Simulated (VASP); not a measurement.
# ZrPbO3 in VASP: a series of runs

The runs below take ZrPbO3 through single point, with PBEsol.

Everything below comes from runs of VASP 6.6.1. Logs are shortened: lines on timing, memory, paths and dates and some standing lists are left out, and cuts for length are marked.

## Step 1: The cell of the first run

Symmetry: Pm-3m, No. 221, cubic system. The conventional cell has a = 4.266 Å, b = 4.266 Å, c = 4.266 Å, α = 90.00°, β = 90.00°, γ = 90.00°. Zr (site symmetry m-3m) has 6 O at 2.13 Å within 2.8 Å. Within 4.0 Å of Pb (site symmetry m-3m) lie 12 O at 3.02 Å and 8 Zr at 3.69 Å. O (site symmetry 4/mmm) has 2 Zr at 2.13 Å within 2.8 Å.

## Step 2: Single point, PBEsol (strain +0.030 along x and y, +0.030 along z)

Contents of INCAR:

```
SYSTEM = ZrPbO3
ALGO = Normal
EDIFF = 1E-6
ENCUT = 520
GGA = PS
ISIF = 2
ISMEAR = 0
LASPH = .True.
LCHARG = .True.
LELF = .True.
LREAL = .False.
LVHAR = .True.
LWAVE = .False.
NBANDS = 30
NELM = 80
PREC = Accurate
SIGMA = 0.05
```

Contents of KPOINTS:

```
k-points
0
Gamma
  8 8 8
  0 0 0
```

Contents of POSCAR:

```
ZrPbO3
1.0
    4.2655257453      0.0000000000      0.0000000000
    0.0000000000      4.2655257453      0.0000000000
    0.0000000000      0.0000000000      4.2655257453
Zr Pb O
1 1 3
Direct
    0.0000000000      0.0000000000      0.0000000000
    0.5000000000      0.5000000000      0.5000000000
    0.5000000000      0.0000000000      0.0000000000
    0.0000000000      0.0000000000      0.5000000000
    0.0000000000      0.5000000000      0.0000000000
```

Potentials or basis: VASP PAW PBE potentials, release 64 (Zr_sv, Pb_d, O).

Started as:

```bash
$ cat potpaw_PBE.64/Zr_sv/POTCAR potpaw_PBE.64/Pb_d/POTCAR potpaw_PBE.64/O/POTCAR > POTCAR
$ mpirun -np 1 vasp_std > vasp.out
```

OUTCAR:

```text
SYSTEM = ZrPbO3
   EDIFF = 1E-6
   ENCUT = 520
   GGA = PS
   ISIF = 2
   ISMEAR = 0
   LASPH = .True.
   LREAL = .False.
   NELM = 80
   PREC = Accurate

 ion  position               nearest neighbor table
   1  0.000  0.000  0.000-   3 2.13   4 2.13   5 2.13   4 2.13   5 2.13   3 2.13   2 3.69   2 3.69
                             2 3.69   2 3.69   2 3.69   2 3.69   2 3.69   2 3.69
   2  0.500  0.500  0.500-   3 3.02   4 3.02   5 3.02   3 3.02   5 3.02   3 3.02   4 3.02   3 3.02
                             4 3.02   5 3.02   5 3.02   4 3.02   1 3.69   1 3.69   1 3.69   1 3.69
   3  0.500  0.000  0.000-   1 2.13   1 2.13   2 3.02   2 3.02   2 3.02   2 3.02
   4  0.000  0.000  0.500-   1 2.13   1 2.13   2 3.02   2 3.02   2 3.02   2 3.02
   5  0.000  0.500  0.000-   1 2.13   1 2.13   2 3.02   2 3.02   2 3.02   2 3.02

  LATTYP: Found a simple cubic cell.
 ALAT       =     4.2655257453

  Lattice vectors:

 A1 = (   4.2655257453,   0.0000000000,   0.0000000000)
 A2 = (   0.0000000000,   4.2655257453,   0.0000000000)
 A3 = (   0.0000000000,   0.0000000000,   4.2655257453)

Analysis of symmetry for initial positions (statically):
=====================================================================
 Subroutine PRICEL returns:
 Original cell was already a primitive cell.

 Routine SETGRP: Setting up the symmetry group for a
 simple cubic supercell.

 Subroutine GETGRP returns: Found 48 space group operations
 (whereof 48 operations were pure point group operations)
 out of a pool of 48 trial point group operations.

The static configuration has the point symmetry O_h .

Analysis of symmetry for dynamics (positions and initial velocities):
=====================================================================
 Subroutine PRICEL returns:
 Original cell was already a primitive cell.

 Routine SETGRP: Setting up the symmetry group for a
 simple cubic supercell.

 Subroutine GETGRP returns: Found 48 space group operations
 (whereof 48 operations were pure point group operations)
 out of a pool of 48 trial point group operations.

The dynamic configuration has the point symmetry O_h .

 Subroutine INISYM returns: Found 48 space group operations
 (whereof 48 operations are pure point group operations),
 and found     1 'primitive' translations

----------------------------------------------------------------------------------------

                                     Primitive cell

  volume of cell :      77.6100

  direct lattice vectors                    reciprocal lattice vectors
     4.265525745  0.000000000  0.000000000     0.234437689  0.000000000  0.000000000
     0.000000000  4.265525745  0.000000000     0.000000000  0.234437689  0.000000000
     0.000000000  0.000000000  4.265525745     0.000000000  0.000000000  0.234437689

  length of vectors
     4.265525745  4.265525745  4.265525745     0.234437689  0.234437689  0.234437689

  position of ions in fractional coordinates (direct lattice)
     0.000000000  0.000000000  0.000000000
     0.500000000  0.500000000  0.500000000
     0.500000000  0.000000000  0.000000000
     0.000000000  0.000000000  0.500000000
     0.000000000  0.500000000  0.000000000

  ion indices of the primitive-cell ions
   primitive index   ion index
                 1           1
                 2           2
                 3           3
                 4           4
                 5           5

----------------------------------------------------------------------------------------

 KPOINTS: k-points

Automatic generation of k-mesh.
 Grid dimensions read from file:
 generate k-points for:    8    8    8

 Generating k-lattice:

  Cartesian coordinates                     Fractional coordinates (reciprocal lattice)
     0.029304711  0.000000000  0.000000000     0.125000000  0.000000000  0.000000000
     0.000000000  0.029304711  0.000000000     0.000000000  0.125000000  0.000000000
     0.000000000  0.000000000  0.029304711     0.000000000  0.000000000  0.125000000

  Length of vectors
     0.029304711  0.029304711  0.029304711

  Shift w.r.t. Gamma in fractional coordinates (k-lattice)
     0.000000000  0.000000000  0.000000000

 Subroutine IBZKPT returns following result:
 ===========================================

 Found     35 irreducible k-points:

 Following reciprocal coordinates:
            Coordinates               Weight
  0.000000  0.000000  0.000000      1.000000
  0.125000  0.000000  0.000000      6.000000
  0.250000  0.000000  0.000000      6.000000
  0.375000  0.000000  0.000000      6.000000
  0.500000  0.000000  0.000000      3.000000
  0.125000  0.125000  0.000000     12.000000
[... 16 lines left out ...]
  0.375000  0.375000  0.125000     24.000000
  0.500000  0.375000  0.125000     24.000000
 [... further k-points ...]
   k-points           NKPTS =     35   k-points in BZ     NKDIM =     35   number of bands    NBANDS=     30
   number of dos      NEDOS =    301   number of ions     NIONS =      5
   total plane-waves  NPLWV =  32768
   dimension x,y,z NGX =    32 NGY =   32 NGZ =   32
   dimension x,y,z NGXF=    64 NGYF=   64 NGZF=   64
   ions per type =               1   1   3
   NGX,Y,Z   is equivalent  to a cutoff of  12.47, 12.47, 12.47 a.u.
   NGXF,Y,Z  is equivalent  to a cutoff of  24.94, 24.94, 24.94 a.u.
 SYSTEM =  ZrPbO3
   PREC   = accura    normal or accurate (medium, high low for compatibility)
   ISTART =      0    job   : 0-new  1-cont  2-samecut
   ICHARG =      2    charge: 1-file 2-atom 10-const
   ISPIN  =      1    spin polarized calculation?
   LNONCOLLINEAR =      F non collinear calculations
   LSORBIT =      F    spin-orbit coupling
   LASPH  =      T    aspherical Exc in radial PAW
   ENCUT  =  520.0 eV  38.22 Ry    6.18 a.u.   7.93  7.93  7.93*2*pi/ulx,y,z
   NELM   =     80;   NELMIN=  2; NELMDL= -5     # of ELM steps
   EDIFF  = 0.1E-05   stopping-criterion for ELM
   LREAL  =      F    real-space projection
   EDIFFG = 0.1E-04   stopping-criterion for IOM
   NSW    =      0    number of steps for IOM
   IBRION =     -1    ionic relax: 0-MD 1-quasi-New 2-CG
   NFREE  =      0    steps in history (QN), initial steepest desc. (CG)
   ISIF   =      2    stress and relaxation
   ISYM   =      2    0-nonsym 1-usesym 2-fastsym
   POTIM  = 0.5000    time-step for ionic-motion
   TEBEG  =    0.0;   TEEND  =   0.0 temperature during run
   PSTRESS=    0.0 pullay stress
   NELECT =      44.0000    total number of electrons
   NUPDOWN=      -1.0000    fix difference up-down
   EMIN   =  10.00;   EMAX   =-10.00  energy-range for DOS
   EFERMI =   0.00;   METHOD = LEGACY
   ISMEAR =     0;   SIGMA  =   0.05  broadening in eV -4-tet -1-fermi 0-gaus
   EFERMI_NEDOS =   21; number of points for ismear=-14 and -15
   IALGO  =     38    algorithm
   IMIX   =      4    mixing-type and parameters
     AMIX     =   0.40;   BMIX     =  1.00
     AMIX_MAG =   1.60;   BMIX_MAG =  1.00
  volume/ion in A,a.u.               =      15.52       104.75
  Fermi-wavevector in a.u.,A,eV,Ry     =   1.354939  2.560464 24.978397  1.835860
  Thomas-Fermi vector in A             =   2.482069
   LORBIT       =      0    0 simple, 1 ext, 2 COOP (PROOUT), +10 PAW based schemes
   GGA     = PS    functional components
   LHFCALC =     F    Hartree Fock is set to
   AEXX    =    0.0000 exact exchange contribution
   IVDW    =     0    specifies the selected vdW correction
   LEPSILON=     F    determine dielectric tensor
   LRPA    =     F    only Hartree local field effects (RPA)
 non-spin polarized calculation
 Gauss-broadening in eV      SIGMA  =   0.05
  energy-cutoff  :      520.00
  volume of cell :       77.61
 maximum number of plane-waves:      2176
 NGX is ok and might be reduce to    32
   NGX = 15   NGY = 15   NGZ = 15

 number of electron      43.9999989 magnetization

 Free energy of the ion-electron system (eV)
  ---------------------------------------------------
  ext. energy  EPLUGINS =         0.00000000
  ---------------------------------------------------
  free energy    TOTEN  =       -40.83515918 eV

  energy without entropy =      -40.83515918  energy(sigma->0) =      -40.83515918

 E-fermi :   4.8630     XC(G=0): -10.8249

 val. band max:        4.5851758061   @ k =   0.5000   0.5000   0.0000
 cond. band min:       6.6611634179   @ k =   0.5000   0.0000   0.0000
 fundamental gap:      2.0759876118
 Fermi energy:         4.8629588583

 k-point     1 :       0.0000    0.0000    0.0000
  band No.  band energies     occupation
      1     -42.7010      2.00000
      2     -20.8226      2.00000
      3     -20.8226      2.00000
      4     -20.8226      2.00000
      5     -11.8796      2.00000
      6     -11.6127      2.00000
[... 22 lines left out ...]
     29      11.3290      0.00000
     30      11.3290      0.00000

 k-point     2 :       0.1250    0.0000    0.0000
  band No.  band energies     occupation
      1     -42.7007      2.00000
      2     -20.8519      2.00000
      3     -20.8219      2.00000
      4     -20.8219      2.00000
      5     -11.8233      2.00000
      6     -11.5912      2.00000
[... 22 lines left out ...]
     29      11.3477      0.00000
     30      11.8429      0.00000

 k-point     3 :       0.2500    0.0000    0.0000
  band No.  band energies     occupation
      1     -42.6998      2.00000
      2     -20.9211      2.00000
      3     -20.8203      2.00000
      4     -20.8203      2.00000
      5     -11.7264      2.00000
      6     -11.5300      2.00000
[... 22 lines left out ...]
     29      11.3858      0.00000
     30      12.7957      0.00000

 k-point     4 :       0.3750    0.0000    0.0000
  band No.  band energies     occupation
      1     -42.6989      2.00000
      2     -20.9882      2.00000
      3     -20.8187      2.00000
      4     -20.8187      2.00000
      5     -11.6564      2.00000
      6     -11.4382      2.00000
[... 22 lines left out ...]
     29      11.4162      0.00000
     30      13.4849      0.00000

 k-point     5 :       0.5000    0.0000    0.0000
  band No.  band energies     occupation
      1     -42.6986      2.00000
      2     -21.0155      2.00000
      3     -20.8181      2.00000
      4     -20.8181      2.00000
      5     -11.6299      2.00000
      6     -11.3648      2.00000
[... 22 lines left out ...]
     29      11.4270      0.00000
     30      13.7095      0.00000
[... 526 lines left out ...]
     29      12.6242      0.00000
     30      14.3976      0.00000

 k-point    22 :       0.5000    0.2500    0.1250
  band No.  band energies     occupation
      1     -42.6970      2.00000
      2     -21.0112      2.00000
      3     -20.9148      2.00000
      4     -20.8446      2.00000
      5     -11.6175      2.00000
      6     -11.3738      2.00000
[... 22 lines left out ...]
     29      12.6163      0.00000
     30      14.6495      0.00000

 k-point    23 :       0.3750    0.3750    0.1250
  band No.  band energies     occupation
      1     -42.6965      2.00000
      2     -20.9824      2.00000
      3     -20.9816      2.00000
      4     -20.8436      2.00000
      5     -11.6619      2.00000
      6     -11.3469      2.00000
[... 22 lines left out ...]
     29      12.7436      0.00000
     30      15.1711      0.00000

 k-point    24 :       0.5000    0.3750    0.1250
  band No.  band energies     occupation
      1     -42.6962      2.00000
      2     -21.0089      2.00000
      3     -20.9811      2.00000
      4     -20.8428      2.00000
      5     -11.6827      2.00000
      6     -11.3460      2.00000
[... 22 lines left out ...]
     29      12.7257      0.00000
     30      15.6557      0.00000

 [... further k-points ...]

------------------------ aborting loop because EDIFF is reached ----------------------------------------

  FORCE on cell =-STRESS in cart. coord.  units (eV):
  Direction    XX          YY          ZZ          XY          YZ          ZX
  --------------------------------------------------------------------------------------
  -------------------------------------------------------------------------------------
  Total       -5.9347425     -5.9347425     -5.9347425      0.0000000      0.0000000     -0.0000000
  in kB     -122.5165505   -122.5165505   -122.5165505      0.0000000      0.0000000     -0.0000000
  external PRESSURE =    -122.5165505 kB  Pullay stress =       0.0000000 kB

 VOLUME and BASIS-vectors are now :
 -----------------------------------------------------------------------------
  energy-cutoff  :      520.00
  volume of cell :       77.61
      direct lattice vectors                 reciprocal lattice vectors
     4.265525745  0.000000000  0.000000000     0.234437689  0.000000000  0.000000000
     0.000000000  4.265525745  0.000000000     0.000000000  0.234437689  0.000000000
     0.000000000  0.000000000  4.265525745     0.000000000  0.000000000  0.234437689

 POSITION                                       TOTAL-FORCE (eV/Angst)
 -----------------------------------------------------------------------------------
      0.00000      0.00000      0.00000         0.000000      0.000000      0.000000
      2.13276      2.13276      2.13276         0.000000      0.000000      0.000000
      2.13276      0.00000      0.00000         0.000000      0.000000      0.000000
      0.00000      0.00000      2.13276         0.000000      0.000000      0.000000
      0.00000      2.13276      0.00000         0.000000      0.000000      0.000000
 -----------------------------------------------------------------------------------
    total drift:                                0.000000      0.000000     -0.000000

  FREE ENERGIE OF THE ION-ELECTRON SYSTEM (eV)
  ---------------------------------------------------
  free  energy   TOTEN  =       -40.8351591797 eV

  energy  without entropy=      -40.8351591797  energy(sigma->0) =      -40.83515918
```

Wall time 43 s (1 thread of Intel Xeon 6975P-C (Granite Rapids), shared host); peak memory 0.22 GiB.

What came out:

| Quantity | Value |
| --- | --- |
| Free energy | -40.8352 eV |
| Pressure | -12.3 GPa |
| Band gap on the k mesh | 2.08 eV, indirect (least direct gap 2.31 eV) |

Caveat: the cell differs from its parent crystal (strain +0.030 along x and y, +0.030 along z); the PAW data sets were made with another functional, which shifts forces and pressure a little; spin-orbit coupling is left out, which moves the levels of the heavy elements. A k mesh can miss the band edges.

## Step 3: Single point, PBEsol (strain -0.030 along x and y, -0.015 along z)

Contents of INCAR:

```
SYSTEM = ZrPbO3
PREC = Accurate
ENCUT = 520
EDIFF = 1E-6
ISMEAR = 0
SIGMA = 0.05
LREAL = .False.
LASPH = .True.
NELM = 60
ALGO = Normal
ISIF = 2
LWAVE = .False.
LCHARG = .False.
GGA = PS
NBANDS = 30
```

Contents of KPOINTS:

```
regular mesh
0
Gamma
  8 8 8
  0 0 0
```

POSCAR, as its differences from that of step 2:

```diff
@@ -2,5 +2,5 @@
 1.0
-    4.2655257453      0.0000000000      0.0000000000
-    0.0000000000      4.2655257453      0.0000000000
-    0.0000000000      0.0000000000      4.2655257453
+    4.0170485175      0.0000000000      0.0000000000
+    0.0000000000      4.0170485175      0.0000000000
+    0.0000000000      0.0000000000      4.0791678244
 Zr Pb O
```

Potentials or basis: VASP PAW PBE potentials, release 64 (Zr_sv, Pb_d, O).

Started as:

```bash
$ cat potpaw_PBE.64/Zr_sv/POTCAR potpaw_PBE.64/Pb_d/POTCAR potpaw_PBE.64/O/POTCAR > POTCAR
$ mpirun -np 1 vasp_std > vasp.out
```

Wall time 90 s (1 thread of Intel Xeon 6975P-C (Granite Rapids), shared host); peak memory 0.26 GiB.

Results (log left out):

* Free energy: -40.8388 eV
* Pressure: 15.6 GPa
* Band gap on the k mesh: 2.31 eV, direct

Stress tensor (GPa, compression positive):
```
17.26  0.00  0.00
 0.00 17.26  0.00
 0.00  0.00 12.32
```

Levels at points of the mesh, in eV from the valence-band top:
| k point | band 19 | band 20 | band 21 | band 22 | band 23 | band 24 | band 25 | band 26 |
| --- | --- | --- | --- | --- | --- | --- | --- | --- |
| (0.00, 0.00, 0.00) | -1.38 | -0.52 | -0.42 | -0.42 | 3.67 | 3.67 | 3.71 | 6.78 |
| (0.50, 0.00, 0.00) | -1.65 | -0.58 | -0.48 | 0.00 | 2.31 | 3.71 | 5.25 | 5.33 |
| (0.50, 0.50, 0.00) | -2.59 | -1.77 | -0.84 | -0.19 | 4.27 | 4.67 | 4.67 | 6.30 |
| (0.00, 0.00, 0.50) | -1.65 | -0.48 | -0.48 | -0.07 | 2.41 | 3.74 | 5.27 | 5.27 |
| (0.50, 0.00, 0.50) | -2.44 | -1.61 | -0.70 | -0.23 | 4.42 | 4.54 | 4.62 | 6.10 |
| (0.50, 0.50, 0.50) | -3.77 | -0.28 | -0.28 | -0.22 | 5.95 | 5.95 | 5.97 | 7.71 |

Caveat: the cell differs from its parent crystal (strain -0.030 along x and y, -0.015 along z); the PAW data sets were made with another functional, which shifts forces and pressure a little; spin-orbit coupling is left out, which moves the levels of the heavy elements. A k mesh can miss the band edges.

## Step 4: Single point, PBEsol (strain -0.030 along x and y, +0.000 along z)

INCAR, as its differences from that of step 3:

```diff
@@ -8,3 +8,3 @@
 LASPH = .True.
-NELM = 60
+NELM = 100
 ALGO = Normal
```

KPOINTS is that of step 3.

POSCAR, as its differences from that of step 3:

```diff
@@ -4,3 +4,3 @@
     0.0000000000      4.0170485175      0.0000000000
-    0.0000000000      0.0000000000      4.0791678244
+    0.0000000000      0.0000000000      4.1412871314
 Zr Pb O
```

Started as:

```bash
$ cat potpaw_PBE.64/Zr_sv/POTCAR potpaw_PBE.64/Pb_d/POTCAR potpaw_PBE.64/O/POTCAR > POTCAR
$ mpirun -np 1 vasp_std > vasp.out
```

Wall time 85 s (1 thread of Intel Xeon 6975P-C (Granite Rapids), shared host); peak memory 0.27 GiB.

The run converged. Its results:

- Free energy: -40.8982 eV
- Pressure: 12.4 GPa
- Band gap on the k mesh: 2.25 eV, direct

Stress tensor (GPa, compression positive):
```
15.39  0.00  0.00
 0.00 15.39  0.00
 0.00  0.00  6.35
```

Levels at points of the mesh, in eV from the valence-band top:
```csv
k point,band 18,band 19,band 20,band 21,band 22,band 23,band 24,band 25,band 26,band 27
"(0.00, 0.00, 0.00)",-1.32,-1.32,-0.58,-0.40,-0.40,3.64,3.64,3.72,6.60,6.84
"(0.50, 0.00, 0.00)",-1.68,-1.60,-0.64,-0.46,0.00,2.25,3.69,5.15,5.32,7.01
"(0.50, 0.50, 0.00)",-2.59,-2.59,-1.89,-0.94,-0.14,4.15,4.66,4.66,6.28,6.28
"(0.00, 0.00, 0.50)",-1.74,-1.60,-0.45,-0.45,-0.15,2.44,3.74,5.18,5.18,6.92
"(0.50, 0.00, 0.50)",-2.51,-2.30,-1.58,-0.68,-0.22,4.41,4.44,4.57,5.90,6.30
"(0.50, 0.50, 0.50)",-4.21,-3.73,-0.28,-0.28,-0.17,5.87,5.87,5.89,7.56,7.56
```

Caveat: the cell differs from its parent crystal (strain -0.030 along x and y, +0.000 along z); the PAW data sets were made with another functional, which shifts forces and pressure a little; spin-orbit coupling is left out, which moves the levels of the heavy elements.

(Continued in part 2 of 2.)
